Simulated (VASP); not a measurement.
# LuSi2Rh2: the relaxed cell at several levels

Aim: relax LuSi2Rh2 at several levels and hold each cell against experiment. The levels: PBEsol, LDA, PBE, r2SCAN and PBEsol + D3(BJ). The start is a cell from a database of measured crystal structures.

Calculated with VASP 6.6.1; PBEsol, 4f electrons in the core; plane waves and PAW (Lu_3, Si, Rh_pv), in the first sound run; inputs show where later runs differ.

The experiments to compare with:

For LuRh2Si2, tetragonal ThCr2Si2 type (powdered single crystals, 300 K), “Electronic Structure of LuRh2Si2: "Small" Fermi Surface Reference to YbRh2Si2” (2013, arxiv:1305.4555) quotes earlier work: lattice constant a 4.006 ± 0.001 Å [room-temperature value]; lattice constant c 9.838 ± 0.003 Å [room-temperature value].

Most raw output is cut from this account.

## Step 1: The structure

Before any relaxation, the start is as follows. The structure is tetragonal, space group I4/mmm (No. 139). Conventional cell: a = 4.005 Å, b = 4.005 Å, c = 9.830 Å, α = 90.00°, β = 90.00°, γ = 90.00°. Lu has 10 Si at 3.14 to 3.56 Å and 8 Rh at 3.17 Å nearest. Nearest to Si lie 4 Rh at 2.29 Å and 5 Si at 2.71 to 3.59 Å and 5 Lu at 3.14 to 3.56 Å. Nearest to Rh lie 4 Si at 2.29 Å and 4 Rh at 2.83 Å and 4 Lu at 3.17 Å. Farther neighbours are not listed.

## Step 2: Relaxation with PBEsol

Properties are meant for the cell that this level of theory prefers, so cell and atoms are relaxed first (ISIF = 3) until forces and stress are small; EDIFFG sets the threshold. PBEsol restores the gradient expansion of exchange and is tuned for the cells of solids.

Input file INCAR:

```
SYSTEM = LuSi2Rh2
PREC = Accurate
ENCUT = 520
EDIFF = 1E-06
NELM = 100
ISMEAR = -1
SIGMA = 0.05
LREAL = .FALSE.
ALGO = Normal
GGA = PS
NBANDS = 29
LASPH = .TRUE.
LORBIT = 11
LWAVE = .FALSE.
LCHARG = .FALSE.
KPAR = 2
IBRION = 2
NSW = 60
ISIF = 3
EDIFFG = -0.01
```

Input file POSCAR:

```
LuSi2Rh2
1.0
   -4.0050000000      0.0000000000      0.0000000000
    0.0000000000      4.0050000000      0.0000000000
    2.0025000000     -2.0025000000     -4.9150000000
Lu Si Rh
1 2 2
Direct
    0.0000000000      0.0000000000      0.0000000000
    0.6380000000      0.6380000000      0.2760000000
    0.3620000000      0.3620000000      0.7240000000
    0.7500000000      0.2500000000      0.5000000000
    0.2500000000      0.7500000000      0.5000000000
```

Input file KPOINTS:

```
Automatic mesh
0
Gamma
6 6 6
0 0 0
```

PAW data sets: Lu_3, Si and Rh_pv (PBE family, release 64).

Command:

```bash
$ mpirun -np 2 vasp_std
```

Run time: 3.6 min. Hardware: 2 MPI ranks of Intel Xeon Platinum 8488C (Sapphire Rapids), shared host; peak memory 0.47 GiB.

The data set Lu_3 holds the 4f electrons frozen in the core, so no f bands or f moments appear. This run has no spin polarisation. Its electron count is odd, so without a moment it is a metal by construction. The k-mesh is coarse for a metal. The PAW data sets were made with PBE, which is usual practice but a small mismatch for other functionals. The run keeps the 16 symmetry operations of its start, so it cannot find a distortion of lower symmetry.

The steps of the relaxation:

| step | energy less that of the first step (eV) | largest force (eV/Å) | pressure (GPa) | volume (Å³) |
| --- | --- | --- | --- | --- |
| 1 | 0.0000 | 3.3378 | 6.01 | 78.84 |
| 2 | -0.2220 | 0.4661 | -13.85 | 85.78 |
| 3 | -0.3872 | 0.9804 | -7.52 | 82.91 |
| 4 | -0.5609 | 0.7551 | 1.26 | 77.16 |
| 5 | -0.5832 | 0.1715 | -1.32 | 78.52 |
| 6 | -0.5832 | 0.2031 | -1.16 | 78.43 |
| 7 | -0.5846 | 0.2561 | 1.30 | 77.59 |
| 8 | -0.5878 | 0.0486 | 0.15 | 77.97 |
| 9 | -0.5885 | 0.0320 | -0.06 | 78.06 |
| 10 | -0.5886 | 0.0260 | -0.12 | 78.08 |
| 11 | -0.5886 | 0.0093 | 0.08 | 77.98 |

| conventional cell, symmetrised | before | after | change |
| --- | --- | --- | --- |
| a (Å) | 4.005 | 3.989 | -0.4 % |
| b (Å) | 4.005 | 3.989 | -0.4 % |
| c (Å) | 9.830 | 9.802 | -0.3 % |
| volume (Å³/atom) | 15.77 | 15.60 | -1.1 % |

The atoms that moved most (Å, as changes of fractional coordinates times the final cell):

| atom | dx | dy | dz | length |
| --- | --- | --- | --- | --- |
| Si2 | 0.000 | 0.000 | 0.171 | 0.171 |
| Si3 | 0.000 | 0.000 | -0.171 | 0.171 |

The relaxed structure:

```xyz
5
Lattice="-3.9890 0.0000 0.0000 0.0000 3.9890 0.0000 1.9945 -1.9945 -4.9008" Properties=species:S:1:pos:R:3 pbc="T T T"
Lu    0.0000    0.0000    0.0000
Si   -1.9945    1.9945   -1.1819
Si    0.0000    0.0000   -3.7189
Rh   -1.9945    0.0000   -2.4504
Rh    0.0000    1.9945   -2.4504
```

This step gave:

| Item | Value |
| --- | --- |
| electrons | 47 |
| bands | 29 |
| irreducible k-points | 30 |
| symmetry operations | 16 |
| free energy (TOTEN) | -38.41 eV |
| energy at zero smearing | -38.41 eV |
| Fermi energy | 8.914 eV |
| pressure | 0.07516 GPa |
| metallic | yes |
| SCF cycles over all ionic steps | 91 |

It ends with a largest force of 0.009 eV/Å and a pressure of 0.08 GPa. The volume lies -1.1 % from that of the database's start, which holds the thermal and zero-point expansion of its experiment. The conventional cell has a = 3.989 and c = 9.802 Å.

## Step 3: Relaxation with LDA

This step: LDA, 4f electrons in the core; plane waves and PAW (Lu_3, Si, Rh_pv) (VASP 6.6.1).

LDA, the lowest rung, knows the local density alone.

INCAR, as its differences from that of step 2:

```diff
@@ -9,3 +9,3 @@
 ALGO = Normal
-GGA = PS
+GGA = CA
 NBANDS = 29
```

POSCAR is that of step 2.

KPOINTS is that of step 2.

Command:

```bash
$ mpirun -np 2 vasp_std
```

It took 3.6 min on 2 MPI ranks; peak memory 0.41 GiB.

The PAW data sets were made with PBE, a small mismatch for LDA.

The steps of the relaxation:

| step | energy less that of the first step (eV) | largest force (eV/Å) | pressure (GPa) | volume (Å³) |
| --- | --- | --- | --- | --- |
| 1 | 0.0000 | 3.1641 | 2.77 | 78.84 |
| 2 | -0.3807 | 0.1163 | -10.74 | 81.99 |
| 3 | -0.4072 | 0.5593 | -8.60 | 81.34 |
| 4 | -0.4162 | 1.6927 | 7.25 | 73.51 |
| 5 | -0.5674 | 0.2335 | -1.31 | 77.05 |
| 6 | -0.5675 | 0.2567 | -1.16 | 76.97 |
| 7 | -0.5699 | 0.2902 | 1.06 | 76.33 |
| 8 | -0.5731 | 0.0592 | 0.10 | 76.60 |
| 9 | -0.5738 | 0.0294 | -0.10 | 76.66 |
| 10 | -0.5739 | 0.0160 | -0.17 | 76.69 |
| 11 | -0.5739 | 0.0178 | -0.16 | 76.68 |
| 12 | -0.5739 | 0.0085 | 0.14 | 76.55 |
| 13 | -0.5739 | 0.0128 | 0.02 | 76.61 |
| 14 | -0.5739 | 0.0023 | -0.02 | 76.61 |

| conventional cell, symmetrised | before | after | change |
| --- | --- | --- | --- |
| a (Å) | 4.005 | 3.966 | -1.0 % |
| b (Å) | 4.005 | 3.966 | -1.0 % |
| c (Å) | 9.830 | 9.741 | -0.9 % |
| volume (Å³/atom) | 15.77 | 15.32 | -2.8 % |

The atoms that moved most (Å, as changes of fractional coordinates times the final cell):

| atom | dx | dy | dz | length |
| --- | --- | --- | --- | --- |
| Si2 | 0.000 | 0.000 | 0.172 | 0.172 |
| Si3 | 0.000 | 0.000 | -0.172 | 0.172 |

The relaxed structure:

```xyz
5
Lattice="-3.9661 0.0000 0.0000 0.0000 3.9661 0.0000 1.9831 -1.9831 -4.8703" Properties=species:S:1:pos:R:3 pbc="T T T"
Lu    0.0000    0.0000    0.0000
Si   -1.9831    1.9831   -1.1724
Si    0.0000    0.0000   -3.6979
Rh   -1.9831    0.0000   -2.4352
Rh    0.0000    1.9831   -2.4352
```

Numbers from this step:

| Property | Result |
| --- | --- |
| free energy (TOTEN) | -40.14 eV |
| energy at zero smearing | -40.13 eV |
| Fermi energy | 8.979 eV |
| pressure | -0.02330 GPa |
| SCF cycles over all ionic steps | 101 |

It ends at 15.32 Å³/atom, -2.8 % from the start, with -0.02 GPa left. The conventional cell has a = 3.966 and c = 9.741 Å.

## Step 4: Relaxation with PBE

This step: PBE, 4f electrons in the core; plane waves and PAW (Lu_3, Si, Rh_pv) (VASP 6.6.1).

PBE, the usual starting point, adds the gradient of the density.

INCAR, as its differences from that of step 3:

```diff
@@ -9,3 +9,3 @@
 ALGO = Normal
-GGA = CA
+GGA = PE
 NBANDS = 29
```

POSCAR is that of step 3.

KPOINTS is that of step 3.

Command:

```bash
$ mpirun -np 2 vasp_std
```

Elapsed: 3.3 min, on 2 MPI ranks; peak memory 0.47 GiB; 6.2 min of CPU time.

The steps of the relaxation:

| step | energy less that of the first step (eV) | largest force (eV/Å) | pressure (GPa) | volume (Å³) |
| --- | --- | --- | --- | --- |
| 1 | 0.0000 | 3.5668 | 11.51 | 78.84 |
| 2 | 0.0542 | 0.7843 | -17.04 | 92.48 |
| 3 | -0.4826 | 1.1969 | -5.60 | 84.97 |
| 4 | -0.6754 | 0.0079 | -1.40 | 81.20 |
| 5 | -0.6766 | 0.1313 | -0.99 | 80.90 |
| 6 | -0.6769 | 0.1811 | 1.19 | 79.99 |
| 7 | -0.6793 | 0.0293 | 0.12 | 80.43 |
| 8 | -0.6798 | 0.0250 | -0.02 | 80.50 |
| 9 | -0.6798 | 0.0229 | -0.07 | 80.52 |
| 10 | -0.6799 | 0.0074 | 0.03 | 80.46 |

| conventional cell, symmetrised | before | after | change |
| --- | --- | --- | --- |
| a (Å) | 4.005 | 4.036 | +0.8 % |
| b (Å) | 4.005 | 4.036 | +0.8 % |
| c (Å) | 9.830 | 9.879 | +0.5 % |
| volume (Å³/atom) | 15.77 | 16.09 | +2.1 % |

The atoms that moved most (Å, as changes of fractional coordinates times the final cell):

| atom | dx | dy | dz | length |
| --- | --- | --- | --- | --- |
| Si3 | 0.000 | 0.000 | -0.171 | 0.171 |
| Si2 | 0.000 | 0.000 | 0.171 | 0.171 |

The relaxed structure:

```cif
data_structure
_symmetry_space_group_name_H-M 'P 1'
_symmetry_Int_Tables_number 1
_cell_length_a 4.0359
_cell_length_b 4.0359
_cell_length_c 5.7046
_cell_angle_alpha 110.717
_cell_angle_beta 110.717
_cell_angle_gamma 90.000
_cell_volume 80.46
loop_
_atom_site_label
_atom_site_type_symbol
_atom_site_fract_x
_atom_site_fract_y
_atom_site_fract_z
_atom_site_occupancy
Lu1 Lu 0.00000 0.00000 0.00000 1
Si2 Si 0.62065 0.62065 0.24130 1
Si3 Si 0.37935 0.37935 0.75870 1
Rh4 Rh 0.75000 0.25000 0.50000 1
Rh5 Rh 0.25000 0.75000 0.50000 1
```

It ends at 16.09 Å³/atom, +2.1 % from the start, with 0.03 GPa left. The conventional cell has a = 4.036 and c = 9.879 Å.

## Step 5: Relaxation with r2SCAN

This step: r2SCAN, 4f electrons in the core; plane waves and PAW (Lu_3, Si, Rh_pv) (VASP 6.6.1).

r2SCAN adds the kinetic-energy density, costs more than a GGA and is run with LASPH.

INCAR, as its differences from that of step 4:

```diff
@@ -9,5 +9,5 @@
 ALGO = Normal
-GGA = PE
+METAGGA = R2SCAN
+LASPH = .TRUE.
 NBANDS = 29
-LASPH = .TRUE.
 LORBIT = 11
```

POSCAR is that of step 4.

KPOINTS is that of step 4.

Command:

```bash
$ mpirun -np 2 vasp_std
```

Run time: 15 min. Hardware: 2 MPI ranks; peak memory 0.49 GiB; 28 min of CPU time.

The steps of the relaxation:

| step | energy less that of the first step (eV) | largest force (eV/Å) | pressure (GPa) | volume (Å³) |
| --- | --- | --- | --- | --- |
| 1 | 0.0000 | 3.4406 | 8.53 | 78.84 |
| 2 | -0.0625 | 0.6918 | -16.14 | 88.81 |
| 3 | -0.4054 | 1.1319 | -6.62 | 83.75 |
| 4 | -0.6006 | 0.3247 | -0.42 | 79.14 |
| 5 | -0.6029 | 0.1411 | -1.12 | 79.56 |
| 6 | -0.6029 | 0.1751 | -1.00 | 79.48 |
| 7 | -0.6029 | 0.1877 | 1.29 | 78.65 |
| 8 | -0.6057 | 0.0051 | 0.12 | 79.07 |
| 9 | -0.6057 | 0.0079 | 0.13 | 79.06 |
| 10 | -0.6060 | 0.0151 | -0.02 | 79.14 |
| 11 | -0.6060 | 0.0156 | -0.03 | 79.15 |
| 12 | -0.6060 | 0.0168 | -0.05 | 79.16 |
| 13 | -0.6060 | 0.0161 | -0.07 | 79.15 |
| 14 | -0.6060 | 0.0155 | -0.03 | 79.15 |
| 15 | -0.6060 | 0.0046 | -0.01 | 79.13 |

| conventional cell, symmetrised | before | after | change |
| --- | --- | --- | --- |
| a (Å) | 4.005 | 4.013 | +0.2 % |
| b (Å) | 4.005 | 4.013 | +0.2 % |
| c (Å) | 9.830 | 9.826 | -0.0 % |
| volume (Å³/atom) | 15.77 | 15.83 | +0.4 % |

The atoms that moved most (Å, as changes of fractional coordinates times the final cell):

| atom | dx | dy | dz | length |
| --- | --- | --- | --- | --- |
| Si3 | 0.000 | 0.000 | -0.167 | 0.167 |
| Si2 | 0.000 | 0.000 | 0.167 | 0.167 |

The relaxed structure:

```cif
data_structure
_symmetry_space_group_name_H-M 'P 1'
_symmetry_Int_Tables_number 1
_cell_length_a 4.0132
_cell_length_b 4.0132
_cell_length_c 5.6736
_cell_angle_alpha 110.712
_cell_angle_beta 110.712
_cell_angle_gamma 90.000
_cell_volume 79.13
loop_
_atom_site_label
_atom_site_type_symbol
_atom_site_fract_x
_atom_site_fract_y
_atom_site_fract_z
_atom_site_occupancy
Lu1 Lu 0.00000 0.00000 0.00000 1
Si2 Si 0.62096 0.62096 0.24191 1
Si3 Si 0.37904 0.37904 0.75809 1
Rh4 Rh 0.75000 0.25000 0.50000 1
Rh5 Rh 0.25000 0.75000 0.50000 1
```

It ends at 15.83 Å³/atom, +0.4 % from the start, with -0.01 GPa left. The conventional cell has a = 4.013 and c = 9.826 Å.

## Step 6: Relaxation with PBEsol + D3(BJ)

This step: PBEsol with D3(BJ), 4f electrons in the core; plane waves and PAW (Lu_3, Si, Rh_pv) (VASP 6.6.1).

A dispersion term adds the long-range attraction that semilocal functionals lack. D3 with Becke-Johnson damping keeps a finite attraction at short range.

INCAR, as its differences from that of step 5:

```diff
@@ -9,5 +9,6 @@
 ALGO = Normal
-METAGGA = R2SCAN
+GGA = PS
+IVDW = 12
+NBANDS = 29
 LASPH = .TRUE.
-NBANDS = 29
 LORBIT = 11
```

POSCAR is that of step 5.

KPOINTS is that of step 5.

Command:

```bash
$ mpirun -np 2 vasp_std
```

It took 4.1 min on 2 MPI ranks; peak memory 0.5 GiB; 7.3 min of CPU time.

Dispersion corrections of this kind ignore metallic screening and tend to overbind metals.

It ends at 15.15 Å³/atom, -3.9 % from the start, with -0.02 GPa left. The conventional cell has a = 3.952 and c = 9.704 Å. Against plain PBEsol, the dispersion term moves a by -0.9 % and c by -1.0 %.

## Step 7: The cells as a table

This step: relaxed cells at several levels; plane waves and PAW (VASP 6.6.1).

Derived from the runs above.

Lengths are those of the conventional cell; cost is the wall time of each run, as given at its step, times its ranks, without the set-up around it. Results by level, by row:

| level | volume (Å³/atom) | change from the start (%) | a (Å) | c (Å) | cost (core minutes) |
| --- | --- | --- | --- | --- | --- |
| PBEsol | 15.6 | -1.1 | 3.989 | 9.802 | 7.13 |
| LDA | 15.32 | -2.8 | 3.966 | 9.741 | 7.3 |
| PBE | 16.09 | 2.1 | 4.036 | 9.879 | 6.6 |
| r2SCAN | 15.83 | 0.4 | 4.013 | 9.826 | 29.1 |
| PBEsol + D3(BJ) | 15.15 | -3.9 | 3.952 | 9.704 | 8.23 |

## Step 8: Summary of results

```
volume, PBEsol          : 15.60 Å³/atom
volume, LDA             : 15.32 Å³/atom
volume, PBE             : 16.09 Å³/atom
volume, r2SCAN          : 15.83 Å³/atom
volume, PBEsol + D3(BJ) : 15.15 Å³/atom
```

In words: For LuSi2Rh2 the levels give volumes between 15.15 Å³/atom (PBEsol + D3(BJ)) and 16.09 Å³/atom (PBE), a spread of 6.2 %, while the cost of the finished runs spans a factor of 4.4. Within 1 % of experiment on every length: PBEsol, LDA, PBE and r2SCAN. The nearest, r2SCAN, took 4.4 times the core time of PBE and lowers the largest miss from 0.75 to 0.18 %. Thermal and zero-point expansion, often some tenths of a per cent in length, bear on this order: with the measured lengths lowered by an assumed 0.4 % the nearest becomes PBEsol. The costs hold the number of ionic steps as well as the price of the functional. Adding D3(BJ) to PBEsol changes the volume by -2.8 % (a by -0.9 % and c by -1.0 %). Pairwise corrections of the D and TS kind ignore the screening in a metal, so they may overbind here. Within 0.02 Å all end in space group I4/mmm; the runs can't lower the symmetry of the start. The k-sampling is coarse for a metal, so the Fermi level, pressures and the shape of the cell carry errors. Each is a single relaxation on the plane waves of the start cell, so larger changes of volume carry a basis-set error that was not tested here.

Calculation against experiment:

| quantity | measured | PBEsol | LDA | PBE | r2SCAN | PBEsol + D3(BJ) |
| --- | --- | --- | --- | --- | --- | --- |
| lattice constant a (Å) | 4.006 | 3.989 (-0.4 %) | 3.966 (-1.0 %) | 4.036 (+0.7 %) | 4.013 (+0.2 %) | 3.952 (-1.4 %) |
| lattice constant c (Å) | 9.838 | 9.802 (-0.4 %) | 9.741 (-1.0 %) | 9.879 (+0.4 %) | 9.826 (-0.1 %) | 9.704 (-1.4 %) |

Measured values from arxiv:1305.4555 (2013).

Verdict: For the lattice constant a, of the levels listed nearest comes r2SCAN (+0.2 %, good agreement) and farthest PBEsol + D3(BJ) (-1.4 %, fair agreement). For the lattice constant c, of the levels listed nearest comes r2SCAN (-0.1 %, good agreement) and farthest PBEsol + D3(BJ) (-1.4 %, fair agreement). The grades are ours: good and fair within 0.7 and 1.5 % for the lattice constant a and 0.8 and 2 % for the lattice constant c. Zero-point motion and thermal expansion (measured at up to 300 K) are not in the computed lattice constants.

[Lines on the potential files, build, host, timing and source positions are cut from VASP's logs without a mark.]

[Logs are printed without paths, hosts, clocks, repeated set-up lines and the standing remarks that a program may print on its own settings, such as how far it seeks lower states.]

[Hosts, paths, dates, database ids (printed as entryN), source tags and the programs' standing remarks are cut or masked in the printed files.]

[A measured line is paired with the nearest computed mode of its activity, which favours agreement.]

[In band tables of VASP the shares of atoms and orbitals are scaled to a sum of 1 inside the atoms' spheres.]
